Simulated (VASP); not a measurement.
# CaLa (P-6m2) in VASP: a series of runs

Runs on CaLa. Level: PBEsol+D3(BJ). Tasks: single point.

Program: VASP 6.6.1. These are calculated values, not measurements. Logs are shortened: lines on timing, memory, paths and dates and some standing lists are left out, and cuts for length are marked.

### Step 1. The cell of the first run

It takes space group P-6m2 (No. 187, hexagonal). The conventional cell has a = 3.623 Å, b = 3.623 Å, c = 6.042 Å, α = 90.00°, β = 90.00°, γ = 120.00°. Ca (site symmetry -6m2) has 6 Ca at 3.62 Å and 6 La at 3.67 Å within 4.8 Å. Within 4.8 Å of La (site symmetry -6m2) lie 6 La at 3.62 Å and 6 Ca at 3.67 Å.

### Step 2. Single point, PBEsol+D3(BJ)

INCAR

```
PREC = Accurate ; ENCUT = 520
EDIFF = 1E-6 ; ISMEAR = -1
SIGMA = 0.05 ; LREAL = False
LASPH = True ; NELM = 60
ALGO = Normal ; ISIF = 2
LWAVE = False ; LCHARG = False
GGA = PS ; IVDW = 12
NBANDS = 18
```

KPOINTS

```
regular mesh
0
Gamma
  7 7 4
```

POSCAR

```
CaLa
1.0
    3.6225549307      0.0000000000      0.0000000000
   -1.8112774653      3.1372245966      0.0000000000
    0.0000000000      0.0000000000      6.0424157802
Ca La
1 1
Direct
    0.0000000000      0.0000000000      0.5000000000
    0.6666666667      0.3333333333      0.0000000000
```

Potentials or basis: VASP PAW PBE potentials, release 64 (Ca_sv, La).

On the command line:

```bash
$ cat potpaw_PBE.64/Ca_sv/POTCAR potpaw_PBE.64/La/POTCAR > POTCAR
$ mpirun -np 1 vasp_std > vasp.out
```

OUTCAR:

```text
PREC = Accurate
   ENCUT = 520
   EDIFF = 1E-6
   ISMEAR = -1
   LREAL = False
   LASPH = True
   NELM = 60
   ISIF = 2
   GGA = PS
   IVDW = 12
 IVDW          = 12

 ion  position               nearest neighbor table
   1  0.000  0.000  0.500-
   2  0.667  0.333  0.000-

  LATTYP: Found a hexagonal cell.
 ALAT       =     3.6225549307
 C/A-ratio  =     1.6679983867

  Lattice vectors:

 A1 = (   3.6225549307,   0.0000000000,   0.0000000000)
 A2 = (  -1.8112774653,   3.1372245966,   0.0000000000)
 A3 = (   0.0000000000,   0.0000000000,   6.0424157802)

Analysis of symmetry for initial positions (statically):
=====================================================================
 Subroutine PRICEL returns:
 Original cell was already a primitive cell.

 Routine SETGRP: Setting up the symmetry group for a
 hexagonal supercell.

 Subroutine GETGRP returns: Found 12 space group operations
 (whereof 12 operations were pure point group operations)
 out of a pool of 24 trial point group operations.

The static configuration has the point symmetry D_3h.

Analysis of symmetry for dynamics (positions and initial velocities):
=====================================================================
 Subroutine PRICEL returns:
 Original cell was already a primitive cell.

 Routine SETGRP: Setting up the symmetry group for a
 hexagonal supercell.

 Subroutine GETGRP returns: Found 12 space group operations
 (whereof 12 operations were pure point group operations)
 out of a pool of 24 trial point group operations.

The dynamic configuration has the point symmetry D_3h.

 Subroutine INISYM returns: Found 12 space group operations
 (whereof 12 operations are pure point group operations),
 and found     1 'primitive' translations

----------------------------------------------------------------------------------------

                                     Primitive cell

  volume of cell :      68.6707

  direct lattice vectors                    reciprocal lattice vectors
     3.622554931  0.000000000  0.000000000     0.276048264  0.159376540  0.000000000
    -1.811277465  3.137224597  0.000000000     0.000000000  0.318753079  0.000000000
     0.000000000  0.000000000  6.042415780     0.000000000  0.000000000  0.165496721

  length of vectors
     3.622554931  3.622554931  6.042415780     0.318753079  0.318753079  0.165496721

  position of ions in fractional coordinates (direct lattice)
     0.000000000  0.000000000  0.500000000
     0.666666667  0.333333333  0.000000000

  ion indices of the primitive-cell ions
   primitive index   ion index
                 1           1
                 2           2

----------------------------------------------------------------------------------------

 KPOINTS: regular mesh

Automatic generation of k-mesh.
 Grid dimensions read from file:
 generate k-points for:    7    7    4

 Generating k-lattice:

  Cartesian coordinates                     Fractional coordinates (reciprocal lattice)
     0.039435466  0.022768077  0.000000000     0.142857143  0.000000000  0.000000000
     0.000000000  0.045536154  0.000000000     0.000000000  0.142857143  0.000000000
     0.000000000  0.000000000  0.041374180     0.000000000  0.000000000  0.250000000

  Length of vectors
     0.045536154  0.045536154  0.041374180

  Shift w.r.t. Gamma in fractional coordinates (k-lattice)
     0.000000000  0.000000000  0.000000000

 Subroutine IBZKPT returns following result:
 ===========================================

 Found     24 irreducible k-points:

 Following reciprocal coordinates:
            Coordinates               Weight
  0.000000  0.000000  0.000000      1.000000
  0.142857  0.000000  0.000000      6.000000
  0.285714  0.000000  0.000000      6.000000
  0.428571  0.000000  0.000000      6.000000
  0.142857  0.142857  0.000000      6.000000
  0.285714  0.142857  0.000000     12.000000
[... 16 lines left out ...]
  0.428571  0.142857  0.500000      6.000000
  0.285714  0.285714  0.500000      6.000000
   k-points           NKPTS =     24   k-points in BZ     NKDIM =     24   number of bands    NBANDS=     18
   number of dos      NEDOS =    301   number of ions     NIONS =      2
   total plane-waves  NPLWV =  37632
   dimension x,y,z NGX =    28 NGY =   28 NGZ =   48
   dimension x,y,z NGXF=    56 NGYF=   56 NGZF=   96
   ions per type =               1   1
   NGX,Y,Z   is equivalent  to a cutoff of  12.85, 12.85, 13.21 a.u.
   NGXF,Y,Z  is equivalent  to a cutoff of  25.70, 25.70, 26.41 a.u.
 SYSTEM =  unknown system
   PREC   = accura    normal or accurate (medium, high low for compatibility)
   ISTART =      0    job   : 0-new  1-cont  2-samecut
   ICHARG =      2    charge: 1-file 2-atom 10-const
   ISPIN  =      1    spin polarized calculation?
   LNONCOLLINEAR =      F non collinear calculations
   LSORBIT =      F    spin-orbit coupling
   LASPH  =      T    aspherical Exc in radial PAW
   ENCUT  =  520.0 eV  38.22 Ry    6.18 a.u.   6.74  6.74 11.23*2*pi/ulx,y,z
   NELM   =     60;   NELMIN=  2; NELMDL= -5     # of ELM steps
   EDIFF  = 0.1E-05   stopping-criterion for ELM
   LREAL  =      F    real-space projection
   EDIFFG = 0.1E-04   stopping-criterion for IOM
   NSW    =      0    number of steps for IOM
   IBRION =     -1    ionic relax: 0-MD 1-quasi-New 2-CG
   NFREE  =      0    steps in history (QN), initial steepest desc. (CG)
   ISIF   =      2    stress and relaxation
   ISYM   =      2    0-nonsym 1-usesym 2-fastsym
   POTIM  = 0.5000    time-step for ionic-motion
   TEBEG  =    0.0;   TEEND  =   0.0 temperature during run
   PSTRESS=    0.0 pullay stress
   NELECT =      21.0000    total number of electrons
   NUPDOWN=      -1.0000    fix difference up-down
   EMIN   =  10.00;   EMAX   =-10.00  energy-range for DOS
   EFERMI =   0.00;   METHOD = LEGACY
   ISMEAR =    -1;   SIGMA  =   0.05  broadening in eV -4-tet -1-fermi 0-gaus
   EFERMI_NEDOS =   21; number of points for ismear=-14 and -15
   IALGO  =     38    algorithm
   IMIX   =      4    mixing-type and parameters
     AMIX     =   0.40;   BMIX     =  1.00
     AMIX_MAG =   1.60;   BMIX_MAG =  1.00
  volume/ion in A,a.u.               =      34.34       231.71
  Fermi-wavevector in a.u.,A,eV,Ry     =   1.102954  2.084281 16.551600  1.216508
  Thomas-Fermi vector in A             =   2.239405
   LORBIT       =      0    0 simple, 1 ext, 2 COOP (PROOUT), +10 PAW based schemes
   GGA     = PS    functional components
   LHFCALC =     F    Hartree Fock is set to
   AEXX    =    0.0000 exact exchange contribution
   IVDW    =    12    specifies the selected vdW correction
   LEPSILON=     F    determine dielectric tensor
   LRPA    =     F    only Hartree local field effects (RPA)
 non-spin polarized calculation
  energy-cutoff  :      520.00
  volume of cell :       68.67
 maximum number of plane-waves:      1863
 NGX is ok and might be reduce to    28
   NGX = 13   NGY = 13   NGZ = 23

 number of electron      20.9999996 magnetization

 Free energy of the ion-electron system (eV)
  ---------------------------------------------------
  ext. energy  EPLUGINS =         0.00000000
  ---------------------------------------------------
  free energy    TOTEN  =        -7.30917471 eV

  energy without entropy =       -7.28738264  energy(sigma->0) =       -7.29827867

 E-fermi :   5.5977     XC(G=0):  -9.2651

 val. band max:        5.5904892308   @ k =   0.1429   0.1429   0.2500
 cond. band min:       5.6266403990   @ k =   0.2857   0.2857   0.2500
 fundamental gap:      0.0361511682
 Fermi energy:         5.5976625990

 k-point     1 :       0.0000    0.0000    0.0000
  band No.  band energies     occupation
      1     -35.4910      2.00000
      2     -27.1853      2.00000
      3     -16.6260      2.00000
      4     -16.4794      2.00000
      5     -16.4794      2.00000
      6     -10.9202      2.00000
[... 10 lines left out ...]
     17       7.6694      0.00000
     18       7.7172      0.00000

 k-point     2 :       0.1429    0.0000    0.0000
  band No.  band energies     occupation
      1     -35.4860      2.00000
      2     -27.1504      2.00000
      3     -16.6168      2.00000
      4     -16.5262      2.00000
      5     -16.4902      2.00000
      6     -10.8799      2.00000
[... 10 lines left out ...]
     17       7.6443      0.00000
     18       7.7342      0.00000

 k-point     3 :       0.2857    0.0000    0.0000
  band No.  band energies     occupation
      1     -35.4747      2.00000
      2     -27.0704      2.00000
      3     -16.6295      2.00000
      4     -16.5963      2.00000
      5     -16.5144      2.00000
      6     -11.0203      2.00000
[... 10 lines left out ...]
     17       7.5961      0.00000
     18       7.7613      0.00000

 k-point     4 :       0.4286    0.0000    0.0000
  band No.  band energies     occupation
      1     -35.4657      2.00000
      2     -27.0047      2.00000
      3     -16.7109      2.00000
      4     -16.5798      2.00000
      5     -16.5337      2.00000
      6     -11.4632      2.00000
[... 375 lines left out ...]
      4     -16.5832      2.00000
      5     -16.5497      2.00000
      6     -11.2507      2.00000
[... 10 lines left out ...]
     17       7.6902      0.00000
     18       7.7841      0.00000

 k-point    23 :       0.4286    0.1429    0.5000
  band No.  band energies     occupation
      1     -35.4631      2.00000
      2     -26.9863      2.00000
      3     -16.7106      2.00000
      4     -16.5779      2.00000
      5     -16.5659      2.00000
      6     -11.4350      2.00000
[... 10 lines left out ...]
     17       7.6734      0.00000
     18       7.8177      0.00000

 k-point    24 :       0.2857    0.2857    0.5000
  band No.  band energies     occupation
      1     -35.4620      2.00000
      2     -26.9781      2.00000
      3     -16.6772      2.00000
      4     -16.6127      2.00000
      5     -16.5764      2.00000
      6     -11.2593      2.00000
[... 10 lines left out ...]
     17       7.6166      0.00000
     18       7.8447      0.00000

------------------------ aborting loop because EDIFF is reached ----------------------------------------

 Edisp (eV)   -0.82647

 E8    (eV) :    -0.6251

  FORCE on cell =-STRESS in cart. coord.  units (eV):
  Direction    XX          YY          ZZ          XY          YZ          ZX
  --------------------------------------------------------------------------------------
  -------------------------------------------------------------------------------------
  Total      -0.07018    -0.07018    -0.04971    -0.00000     0.00000     0.00000
  in kB      -1.63729    -1.63729    -1.15989    -0.00000     0.00000     0.00000
  external pressure =       -1.48 kB  Pullay stress =        0.00 kB

 VOLUME and BASIS-vectors are now :
 -----------------------------------------------------------------------------
  energy-cutoff  :      520.00
  volume of cell :       68.67
      direct lattice vectors                 reciprocal lattice vectors
     3.622554931  0.000000000  0.000000000     0.276048264  0.159376540  0.000000000
    -1.811277465  3.137224597  0.000000000     0.000000000  0.318753079  0.000000000
     0.000000000  0.000000000  6.042415780     0.000000000  0.000000000  0.165496721

 POSITION                                       TOTAL-FORCE (eV/Angst)
 -----------------------------------------------------------------------------------
      0.00000      0.00000      3.02121         0.000000     -0.000000      0.000000
      1.81128      1.04574      0.00000        -0.000000      0.000000      0.000000
 -----------------------------------------------------------------------------------
    total drift:                               -0.000000      0.000000      0.000000

  FREE ENERGIE OF THE ION-ELECTRON SYSTEM (eV)
  ---------------------------------------------------
  free  energy   TOTEN  =        -8.1356397884 eV

  energy  without entropy=       -8.1138477125  energy(sigma->0) =       -8.12474375
```

It took 24 s on 1 thread of AMD EPYC 9R45 (Zen 5), shared host; peak memory 0.19 GiB.

Results:

| Quantity | Value |
| --- | --- |
| Free energy | -8.1356 eV |
| Pressure | -0.1 GPa |
| Dispersion energy per atom | -0.413 eV |

Caveat: three body term missing; the PAW data sets were made with another functional, which shifts forces and pressure a little; spin-orbit coupling is left out, which moves the levels of the heavy elements; pairwise dispersion overbinds metals, which lowers pressure and volume.

### Step 3. Single point, PBEsol+D3(BJ)

This run uses another cell than the first one, of 38.92 Å³/atom, 1.133 times its volume.

INCAR

```
PREC     = Accurate       # precision mode
ENCUT    = 520            # plane-wave cutoff, eV
EDIFF    = 1E-6           # SCF threshold, eV
ISMEAR   = -1             # smearing method
SIGMA    = 0.05           # smearing width, eV
LREAL    = F              # projectors in reciprocal space
LASPH    = T              # aspherical terms in the spheres
NELM     = 60             # most SCF steps
ALGO     = Normal         # electronic algorithm
ISIF     = 2              # what is computed and relaxed
LWAVE    = F              # write WAVECAR
LCHARG   = F              # write CHGCAR
GGA      = PS             # functional
IVDW     = 12             # dispersion correction
NBANDS   = 18             # bands
```

KPOINTS

```
Automatic mesh
0
Gamma
  7 7 4
```

POSCAR

```
CaLa
1.0
    3.7769600000      0.0000000000      0.0000000000
   -1.8884800000      3.2709400000      0.0000000000
    0.0000000000      0.0000000000      6.2999600000
Ca La
1 1
Direct
    0.0000000000      0.0000000000      0.5000000000
    0.6666666667      0.3333333333      0.0000000000
```

Potentials or basis: VASP PAW PBE potentials, release 64 (Ca_sv, La).

On the command line:

```bash
$ cat potpaw_PBE.64/Ca_sv/POTCAR potpaw_PBE.64/La/POTCAR > POTCAR
$ mpirun -np 1 vasp_std > vasp.out
```

Run time: 23 s. Hardware: 1 thread of AMD EPYC 9R45 (Zen 5), shared host; peak memory 0.19 GiB.

It converged, with:

```
Free energy                : -8.0438 eV
Pressure                   : -2.9 GPa
Dispersion energy per atom : -0.363 eV
```

Stress tensor (GPa, compression positive):
```
-3.02  0.00  0.00
 0.00 -3.02  0.00
 0.00  0.00 -2.54
```

Levels at points of the mesh, in eV from the Fermi level:
```tsv
k point	band 7	band 8	band 9	band 10	band 11	band 12	band 13	band 14
(0.00, 0.00, 0.00)	-16.13	-16.13	-3.77	-1.44	0.80	1.22	1.64	1.64
(0.00, 0.00, 0.50)	-16.13	-16.13	-2.62	-2.45	0.23	1.16	1.27	1.55
```

Caveat: three body term missing; the PAW data sets were made with another functional, which shifts forces and pressure a little; spin-orbit coupling is left out, which moves the levels of the heavy elements; pairwise dispersion overbinds metals, which lowers pressure and volume.
